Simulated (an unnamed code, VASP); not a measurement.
## TiFe: VASP beside the unnamed code

Aim: how closely do two programs agree when they are given the same cell, functional and k mesh?

Method: plane waves, with VASP 6.6.1 beside it; single point at r2SCAN with rVV10, in the unnamed code.

### 1. The starting structure

It takes space group Pm-3m (No. 221, cubic). The conventional cell has a = 2.976 Å, b = 2.976 Å, c = 2.976 Å, α = 90.00°, β = 90.00°, γ = 90.00°. Ti has 8 Fe at 2.58 Å nearest. Fe has 8 Ti at 2.58 Å nearest. Farther neighbours are not listed.

### 2. VASP: single point, r2SCAN with rVV10

A single point gives forces, pressure and levels at one fixed geometry, so differences don't come from the geometry; what else differs is listed under the comparison.

Lines of VASP's logs that name or quote its potential files are left out.

INCAR

```
SYSTEM = TiFe
PREC = Accurate
ENCUT = 400
EDIFF = 1E-06
NELM = 100
ISMEAR = 1
SIGMA = 0.2
LREAL = .FALSE.
ALGO = Normal
METAGGA = R2SCAN
LUSE_VDW = .TRUE.
IVDW_NL = 2
BPARAM = 11.95
CPARAM = 0.0093
LASPH = .TRUE.
NBANDS = 20
ISPIN = 2
MAGMOM = 1 3
LMAXMIX = 4
LORBIT = 11
LWAVE = .FALSE.
LCHARG = .FALSE.
KPAR = 4
ISIF = 2
```

POSCAR

```
TiFe
1.0
    2.9760000000      0.0000000000      0.0000000000
    0.0000000000      2.9760000000      0.0000000000
    0.0000000000      0.0000000000      2.9760000000
Ti Fe
1 1
Direct
    0.5000000000      0.5000000000      0.5000000000
    0.0000000000      0.0000000000      0.0000000000
```

KPOINTS

```
Automatic mesh
0
Gamma
8 8 8
0 0 0
```

Potentials, in the order of the species: Ti_sv and Fe (PBE family, release 64).

On the command line:

```bash
mpirun -np 4 vasp_std
```

Numbers of over 12 decimals in the logs are rounded to 6 here.

The log of the run:

```text
[banner, memory and clock lines left out]
running    4 mpi-ranks, on    1 nodes
 distrk:  each k-point on    1 cores,    4 groups
 distr:  one band on    1 cores,    1 groups

 POSCAR found type information on POSCAR TiFe
 POSCAR found :  2 types and       2 ions
|                                                                             |
|               ----> ADVICE to this user running VASP <----                  |
|                                                                             |
|     You have switched on vdW-DFT.                                           |
|     This routine was written and supplied by Jiri Klimes. We recommend      |
|     that you carefully read and cite the following publications:            |
|       J. Klimes, D.R. Bowler, A. Michelides                                 |
|          J. Phys.: Cond Matt. 22 022201 (2010)                              |
|       J. Klimes, D.R. Bowler, A. Michelides                                 |
|          Phys. Rev. B. 83, 195131 (2011)                                    |
|     and references therein.                                                 |
|                                                                             |

|                                                                             |
|               ----> ADVICE to this user running VASP <----                  |
|                                                                             |
|     You enforced a specific xc type in the INCAR file but a different       |
|     [... a line on the potential file left out ...]
|     I HOPE YOU KNOW WHAT YOU ARE DOING!                                     |
|                                                                             |

 LDA part: xc-table for (None), standard interpolation
 POSCAR, INCAR and KPOINTS ok, starting setup
 FFT: planning ... GRIDC
 FFT: planning ... GRID_SOFT
 FFT: planning ... GRID
 WAVECAR not read
 entering main loop
       N       E                     dE             d eps       ncg     rms          rms(c)
Total rVV10 correction in eV:      0.4882456    21.9638069
Total rVV10 correction in eV:      0.4882456    21.9638069
Total rVV10 correction in eV:      0.4882456    21.9638069
Total rVV10 correction in eV:      0.4882456    21.9638069
DAV:   1     0.142433162309E+03    0.14243E+03   -0.87955E+03  2968   0.112E+03
DAV:   2    -0.177081186339E+02   -0.16014E+03   -0.15274E+03  2816   0.298E+02
DAV:   3    -0.318728837151E+02   -0.14165E+02   -0.13728E+02  4332   0.831E+01
DAV:   4    -0.324826199575E+02   -0.60974E+00   -0.60361E+00  3416   0.140E+01
DAV:   5    -0.325008154633E+02   -0.18196E-01   -0.18189E-01  3332   0.250E+00    0.192E+01
Total rVV10 correction in eV:      0.4410866    21.9638066
Total rVV10 correction in eV:      0.4410866    21.9638066
Total rVV10 correction in eV:      0.4410866    21.9638066
Total rVV10 correction in eV:      0.4410866    21.9638066
DAV:   6    -0.318686456850E+02    0.63217E+00   -0.27083E+01  3264   0.735E+01    0.230E+01
Total rVV10 correction in eV:      0.4497419    21.9638067
Total rVV10 correction in eV:      0.4497419    21.9638067
Total rVV10 correction in eV:      0.4497419    21.9638067
Total rVV10 correction in eV:      0.4497419    21.9638067
DAV:   7    -0.272589920490E+02    0.46097E+01   -0.19359E+01  3444   0.454E+01    0.786E+00
Total rVV10 correction in eV:      0.4436430    21.9638069
Total rVV10 correction in eV:      0.4436430    21.9638069
Total rVV10 correction in eV:      0.4436430    21.9638069
Total rVV10 correction in eV:      0.4436430    21.9638069
DAV:   8    -0.272577592041E+02    0.12328E-02   -0.14839E+00  3812   0.113E+01    0.232E+00
Total rVV10 correction in eV:      0.4413536    21.9638070
Total rVV10 correction in eV:      0.4413536    21.9638070
Total rVV10 correction in eV:      0.4413536    21.9638070
Total rVV10 correction in eV:      0.4413536    21.9638070
DAV:   9    -0.272656499218E+02   -0.78907E-02   -0.11912E-01  3728   0.259E+00    0.169E+00
Total rVV10 correction in eV:      0.4400174    21.9638070
Total rVV10 correction in eV:      0.4400174    21.9638070
Total rVV10 correction in eV:      0.4400174    21.9638070
Total rVV10 correction in eV:      0.4400174    21.9638070
DAV:  10    -0.273009908992E+02   -0.35341E-01   -0.60548E-02  3540   0.244E+00    0.744E-01
Total rVV10 correction in eV:      0.4404006    21.9638071
Total rVV10 correction in eV:      0.4404006    21.9638071
Total rVV10 correction in eV:      0.4404006    21.9638071
Total rVV10 correction in eV:      0.4404006    21.9638071
DAV:  11    -0.273047703389E+02   -0.37794E-02   -0.55135E-03  3540   0.645E-01    0.295E-01
Total rVV10 correction in eV:      0.4408767    21.9638071
[...]
Total rVV10 correction in eV:      0.4405277    21.9638071
Total rVV10 correction in eV:      0.4405277    21.9638071
DAV:  16    -0.273094073873E+02   -0.13274E-02   -0.63458E-03  4112   0.571E-01    0.169E-01
Total rVV10 correction in eV:      0.4401683    21.9638071
Total rVV10 correction in eV:      0.4401683    21.9638071
Total rVV10 correction in eV:      0.4401683    21.9638071
Total rVV10 correction in eV:      0.4401683    21.9638071
DAV:  17    -0.273127922939E+02   -0.33849E-02   -0.86077E-02  3756   0.214E+00    0.147E-01
Total rVV10 correction in eV:      0.4400462    21.9638072
[...]
DAV:  26    -0.273154268055E+02    0.70174E-03   -0.22390E-02  3644   0.102E+00    0.106E-01
Total rVV10 correction in eV:      0.4393099    21.9638072
Total rVV10 correction in eV:      0.4393099    21.9638072
Total rVV10 correction in eV:      0.4393099    21.9638072
Total rVV10 correction in eV:      0.4393099    21.9638072
DAV:  27    -0.273158215866E+02   -0.39478E-03   -0.54199E-03  3616   0.546E-01    0.189E-01
Total rVV10 correction in eV:      0.4393737    21.9638072
Total rVV10 correction in eV:      0.4393737    21.9638072
Total rVV10 correction in eV:      0.4393737    21.9638072
Total rVV10 correction in eV:      0.4393737    21.9638072
DAV:  28    -0.273152261596E+02    0.59543E-03   -0.70822E-03  3788   0.591E-01    0.125E-01
Total rVV10 correction in eV:      0.4395113    21.9638072
Total rVV10 correction in eV:      0.4395113    21.9638072
Total rVV10 correction in eV:      0.4395113    21.9638072
Total rVV10 correction in eV:      0.4395113    21.9638072
DAV:  29    -0.273149218825E+02    0.30428E-03   -0.18569E-02  3924   0.969E-01    0.751E-02
Total rVV10 correction in eV:      0.4395350    21.9638072
Total rVV10 correction in eV:      0.4395350    21.9638072
Total rVV10 correction in eV:      0.4395350    21.9638072
Total rVV10 correction in eV:      0.4395350    21.9638072
DAV:  30    -0.273154359669E+02   -0.51408E-03   -0.91596E-04  3452   0.246E-01    0.836E-02
Total rVV10 correction in eV:      0.4395639    21.9638072
Total rVV10 correction in eV:      0.4395639    21.9638072
Total rVV10 correction in eV:      0.4395639    21.9638072
Total rVV10 correction in eV:      0.4395639    21.9638072
DAV:  31    -0.273154558999E+02   -0.19933E-04   -0.67126E-04  3772   0.198E-01    0.621E-02
Total rVV10 correction in eV:      0.4395881    21.9638072
Total rVV10 correction in eV:      0.4395881    21.9638072
Total rVV10 correction in eV:      0.4395881    21.9638072
Total rVV10 correction in eV:      0.4395881    21.9638072
DAV:  32    -0.273154917973E+02   -0.35897E-04   -0.79104E-04  4032   0.198E-01    0.483E-02
Total rVV10 correction in eV:      0.4396293    21.9638072
Total rVV10 correction in eV:      0.4396293    21.9638072
Total rVV10 correction in eV:      0.4396293    21.9638072
Total rVV10 correction in eV:      0.4396293    21.9638072
DAV:  33    -0.273154675796E+02    0.24218E-04   -0.25928E-03  3872   0.348E-01    0.299E-02
Total rVV10 correction in eV:      0.4396604    21.9638072
Total rVV10 correction in eV:      0.4396604    21.9638072
Total rVV10 correction in eV:      0.4396604    21.9638072
Total rVV10 correction in eV:      0.4396604    21.9638072
DAV:  34    -0.273154385234E+02    0.29056E-04   -0.15725E-03  4252   0.270E-01    0.373E-02
Total rVV10 correction in eV:      0.4396947    21.9638072
Total rVV10 correction in eV:      0.4396947    21.9638072
Total rVV10 correction in eV:      0.4396947    21.9638072
Total rVV10 correction in eV:      0.4396947    21.9638072
DAV:  35    -0.273153617045E+02    0.76819E-04   -0.14476E-03  3944   0.262E-01    0.431E-02
Total rVV10 correction in eV:      0.4396996    21.9638072
Total rVV10 correction in eV:      0.4396996    21.9638072
Total rVV10 correction in eV:      0.4396996    21.9638072
Total rVV10 correction in eV:      0.4396996    21.9638072
DAV:  36    -0.273154128821E+02   -0.51178E-04   -0.62968E-05  3232   0.630E-02    0.465E-02
Total rVV10 correction in eV:      0.4397080    21.9638072
Total rVV10 correction in eV:      0.4397080    21.9638072
Total rVV10 correction in eV:      0.4397080    21.9638072
Total rVV10 correction in eV:      0.4397080    21.9638072
DAV:  37    -0.273153980413E+02    0.14841E-04   -0.66101E-05  3680   0.640E-02    0.409E-02
Total rVV10 correction in eV:      0.4397080    21.9638072
Total rVV10 correction in eV:      0.4397080    21.9638072
Total rVV10 correction in eV:      0.4397080    21.9638072
Total rVV10 correction in eV:      0.4397080    21.9638072
DAV:  38    -0.273154139204E+02   -0.15879E-04   -0.10322E-05  3868   0.224E-02    0.413E-02
Total rVV10 correction in eV:      0.4397136    21.9638072
Total rVV10 correction in eV:      0.4397136    21.9638072
Total rVV10 correction in eV:      0.4397136    21.9638072
Total rVV10 correction in eV:      0.4397136    21.9638072
DAV:  39    -0.273154047673E+02    0.91531E-05   -0.30381E-05  3440   0.421E-02    0.377E-02
Total rVV10 correction in eV:      0.4397190    21.9638072
Total rVV10 correction in eV:      0.4397190    21.9638072
Total rVV10 correction in eV:      0.4397190    21.9638072
Total rVV10 correction in eV:      0.4397190    21.9638072
DAV:  40    -0.273154108165E+02   -0.60491E-05   -0.15808E-05  3868   0.322E-02    0.339E-02
Total rVV10 correction in eV:      0.4397174    21.9638072
Total rVV10 correction in eV:      0.4397174    21.9638072
Total rVV10 correction in eV:      0.4397174    21.9638072
Total rVV10 correction in eV:      0.4397174    21.9638072
DAV:  41    -0.273154121312E+02   -0.13147E-05   -0.57305E-06  3320   0.213E-02    0.342E-02
Total rVV10 correction in eV:      0.4397166    21.9638072
Total rVV10 correction in eV:      0.4397166    21.9638072
Total rVV10 correction in eV:      0.4397166    21.9638072
Total rVV10 correction in eV:      0.4397166    21.9638072
DAV:  42    -0.273154160849E+02   -0.39538E-05   -0.17355E-06  1416   0.102E-02    0.334E-02
Total rVV10 correction in eV:      0.4397139    21.9638072
Total rVV10 correction in eV:      0.4397139    21.9638072
Total rVV10 correction in eV:      0.4397139    21.9638072
Total rVV10 correction in eV:      0.4397139    21.9638072
DAV:  43    -0.273154221025E+02   -0.60176E-05   -0.73813E-06  1828   0.189E-02    0.339E-02
Total rVV10 correction in eV:      0.4397130    21.9638072
Total rVV10 correction in eV:      0.4397130    21.9638072
Total rVV10 correction in eV:      0.4397130    21.9638072
Total rVV10 correction in eV:      0.4397130    21.9638072
DAV:  44    -0.273154226187E+02   -0.51614E-06   -0.10829E-06  1868   0.639E-03
Total rVV10 correction in eV:      0.4396673    21.9638072
Total rVV10 correction in eV:      0.4396673    21.9638072
Total rVV10 correction in eV:      0.4396673    21.9638072
Total rVV10 correction in eV:      0.4396673    21.9638072
Total rVV10 correction in eV:      0.4397094    21.9638072
Total rVV10 correction in eV:      0.4397094    21.9638072
Total rVV10 correction in eV:      0.4397094    21.9638072
Total rVV10 correction in eV:      0.4397094    21.9638072
   1 F= -.27315423E+02 E0= -.27315970E+02  d E =0.164235E-02  mag=     0.0103
```

Parts of OUTCAR (step 2):

```text
ion  position               nearest neighbor table
   1  0.500  0.500  0.500-   2 2.58   2 2.58   2 2.58   2 2.58   2 2.58   2 2.58   2 2.58   2 2.58

  LATTYP: Found a simple cubic cell.
 ALAT       =     2.9760000000

 Subroutine GETGRP returns: Found 48 space group operations
 (whereof 48 operations were pure point group operations)

The static configuration has the point symmetry O_h .

 Found     35 irreducible k-points:

   k-points           NKPTS =     35   k-points in BZ     NKDIM =     35   number of bands    NBANDS=     20

   dimension x,y,z NGX =    20 NGY =   20 NGZ =   20
   dimension x,y,z NGXF=    40 NGYF=   40 NGZF=   40

   ENCUT  =  400.0 eV  29.40 Ry    5.42 a.u.   4.85  4.85  4.85*2*pi/ulx,y,z

   NELECT =      20.0000    total number of electrons

 k-points in reciprocal lattice and weights: Automatic mesh
   0.00000000  0.00000000  0.00000000       0.002
   0.12500000  0.00000000  0.00000000       0.012
   0.25000000  0.00000000  0.00000000       0.012
   0.37500000  0.00000000  0.00000000       0.012
   0.50000000  0.00000000  0.00000000       0.006
   0.12500000  0.12500000  0.00000000       0.023
   0.25000000  0.12500000  0.00000000       0.047
   0.37500000  0.12500000  0.00000000       0.047
   0.50000000  0.12500000  0.00000000       0.023
[...]
0.50000000  0.50000000  0.37500000       0.012
   0.50000000  0.50000000  0.50000000       0.002

 average (electrostatic) potential at core
       1 -77.2996       2 -46.0284

 E-fermi :   8.1447

 spin component 1
 k-point     1 :       0.0000    0.0000    0.0000
  band No.  band energies     occupation
    ...
      6       4.3887      1.00000
      7       4.3888      1.00000
      8       6.8529      1.00000
      9       6.8529      1.00000
     10       6.8529      1.00000
     11       9.5876     -0.00000
     12       9.5876     -0.00000
     13      11.5532     -0.00000
     14      11.5532     -0.00000
     15      11.5532     -0.00000
    ...

 k-point     2 :       0.1250    0.0000    0.0000
  band No.  band energies     occupation
    ...
      6       4.5368      1.00000
      7       4.5392      1.00000
      8       6.8239      1.00000
      9       6.8239      1.00000
     10       6.9105      1.00000
     11       9.4109     -0.00000
     12       9.6451     -0.00000
     13      11.1291     -0.00000
     14      11.1292     -0.00000
     15      11.4799     -0.00000
    ...

 k-point     3 :       0.2500    0.0000    0.0000
  band No.  band energies     occupation
    ...
      6       4.8710      1.00000
      7       4.9514      1.00000
      8       6.7644      1.00000
      9       6.7644      1.00000
     10       7.0588      1.00000
     11       8.9230     -0.00000
     12       9.6709     -0.00000
     13      10.2986     -0.00000
     14      10.2986     -0.00000
     15      11.2950     -0.00000
    ...

 k-point     4 :       0.3750    0.0000    0.0000
  band No.  band energies     occupation
    ...
      6       5.0260      1.00000
      7       5.5124      1.00000
      8       6.7206      1.00000
      9       6.7207      1.00000
     10       7.2209      1.00000
     11       8.2822      0.04462
     12       9.2479     -0.00000
     13       9.6152     -0.00000
     14       9.6152     -0.00000
     15      11.0959     -0.00000
    ...

 k-point     5 :       0.5000    0.0000    0.0000
  band No.  band energies     occupation
    ...
      7       5.8450      1.00000
      8       6.7085      1.00000
      9       6.7086      1.00000
     10       7.2931      1.00000
     11       7.9146      1.03452
     12       8.8064     -0.00002
     13       9.3566     -0.00000
     14       9.3567     -0.00000
     15      11.0082     -0.00000
     16      12.8102      0.00000
    ...

 k-point     6 :       0.1250    0.1250    0.0000
  band No.  band energies     occupation
    ...
      6       4.6605      1.00000
      7       4.7009      1.00000
      8       6.7003      1.00000
      9       6.7749      1.00000
     10       7.0203      1.00000
     11       9.4053     -0.00000
     12       9.6016     -0.00000
     13      10.7086     -0.00000
     14      10.7683     -0.00000
     15      11.5067     -0.00000
    ...

  Total       -1.3149964     -1.3149964     -1.3149964      0.0000000     -0.0000000      0.0000000
  in kB      -79.9348850    -79.9348850    -79.9348850      0.0000000     -0.0000000      0.0000000
  external PRESSURE =     -79.9348850 kB  Pullay stress =       0.0000000 kB

  energy-cutoff  :      400.00
  volume of cell :       26.36
      direct lattice vectors                 reciprocal lattice vectors
     2.976000000  0.000000000  0.000000000     0.336021505  0.000000000  0.000000000
     0.000000000  2.976000000  0.000000000     0.000000000  0.336021505  0.000000000
     0.000000000  0.000000000  2.976000000     0.000000000  0.000000000  0.336021505

 POSITION                                       TOTAL-FORCE (eV/Angst)
 -----------------------------------------------------------------------------------
      1.48800      1.48800      1.48800         0.000000      0.000000      0.000000
      0.00000      0.00000      0.00000         0.000000      0.000000      0.000000
 -----------------------------------------------------------------------------------
    total drift:                               -0.000000      0.000000      0.000000

  FREE ENERGIE OF THE ION-ELECTRON SYSTEM (eV)
  ---------------------------------------------------
  free  energy   TOTEN  =       -27.3154226187 eV

  energy  without entropy=      -27.3170649647  energy(sigma->0) =      -27.31597007

 total charge
# of ion       s       p       d       tot
------------------------------------------
    1        2.251   6.209   1.819  10.279
    2        0.513   0.515   6.329   7.357
--------------------------------------------------
tot          2.765   6.723   8.148  17.636

 magnetization (x)
# of ion       s       p       d       tot
------------------------------------------
    1       -0.010  -0.031  -0.311  -0.353
    2        0.000  -0.041   0.550   0.509
--------------------------------------------------
tot         -0.010  -0.073   0.239   0.156

[... 6 further parts left out ...]
```

The magnetic state follows from one typed start and may not be the lowest. SCAN-type functionals tend to overstate the moments of itinerant magnets. At this level the cell is under a tension of 8.0 GPa, so at these settings it is away from equilibrium.

(Part 1 of 3 ends here.)

[Lines on the potential files, build, host, timing and source positions are cut from VASP's logs without a mark.]

[Logs are printed without paths, hosts, clocks, repeated set-up lines and the standing remarks that a program may print on its own settings, such as how far it seeks lower states.]

[Hosts, paths, dates, database ids (printed as entryN), source tags and the programs' standing remarks are cut or masked in the printed files.]
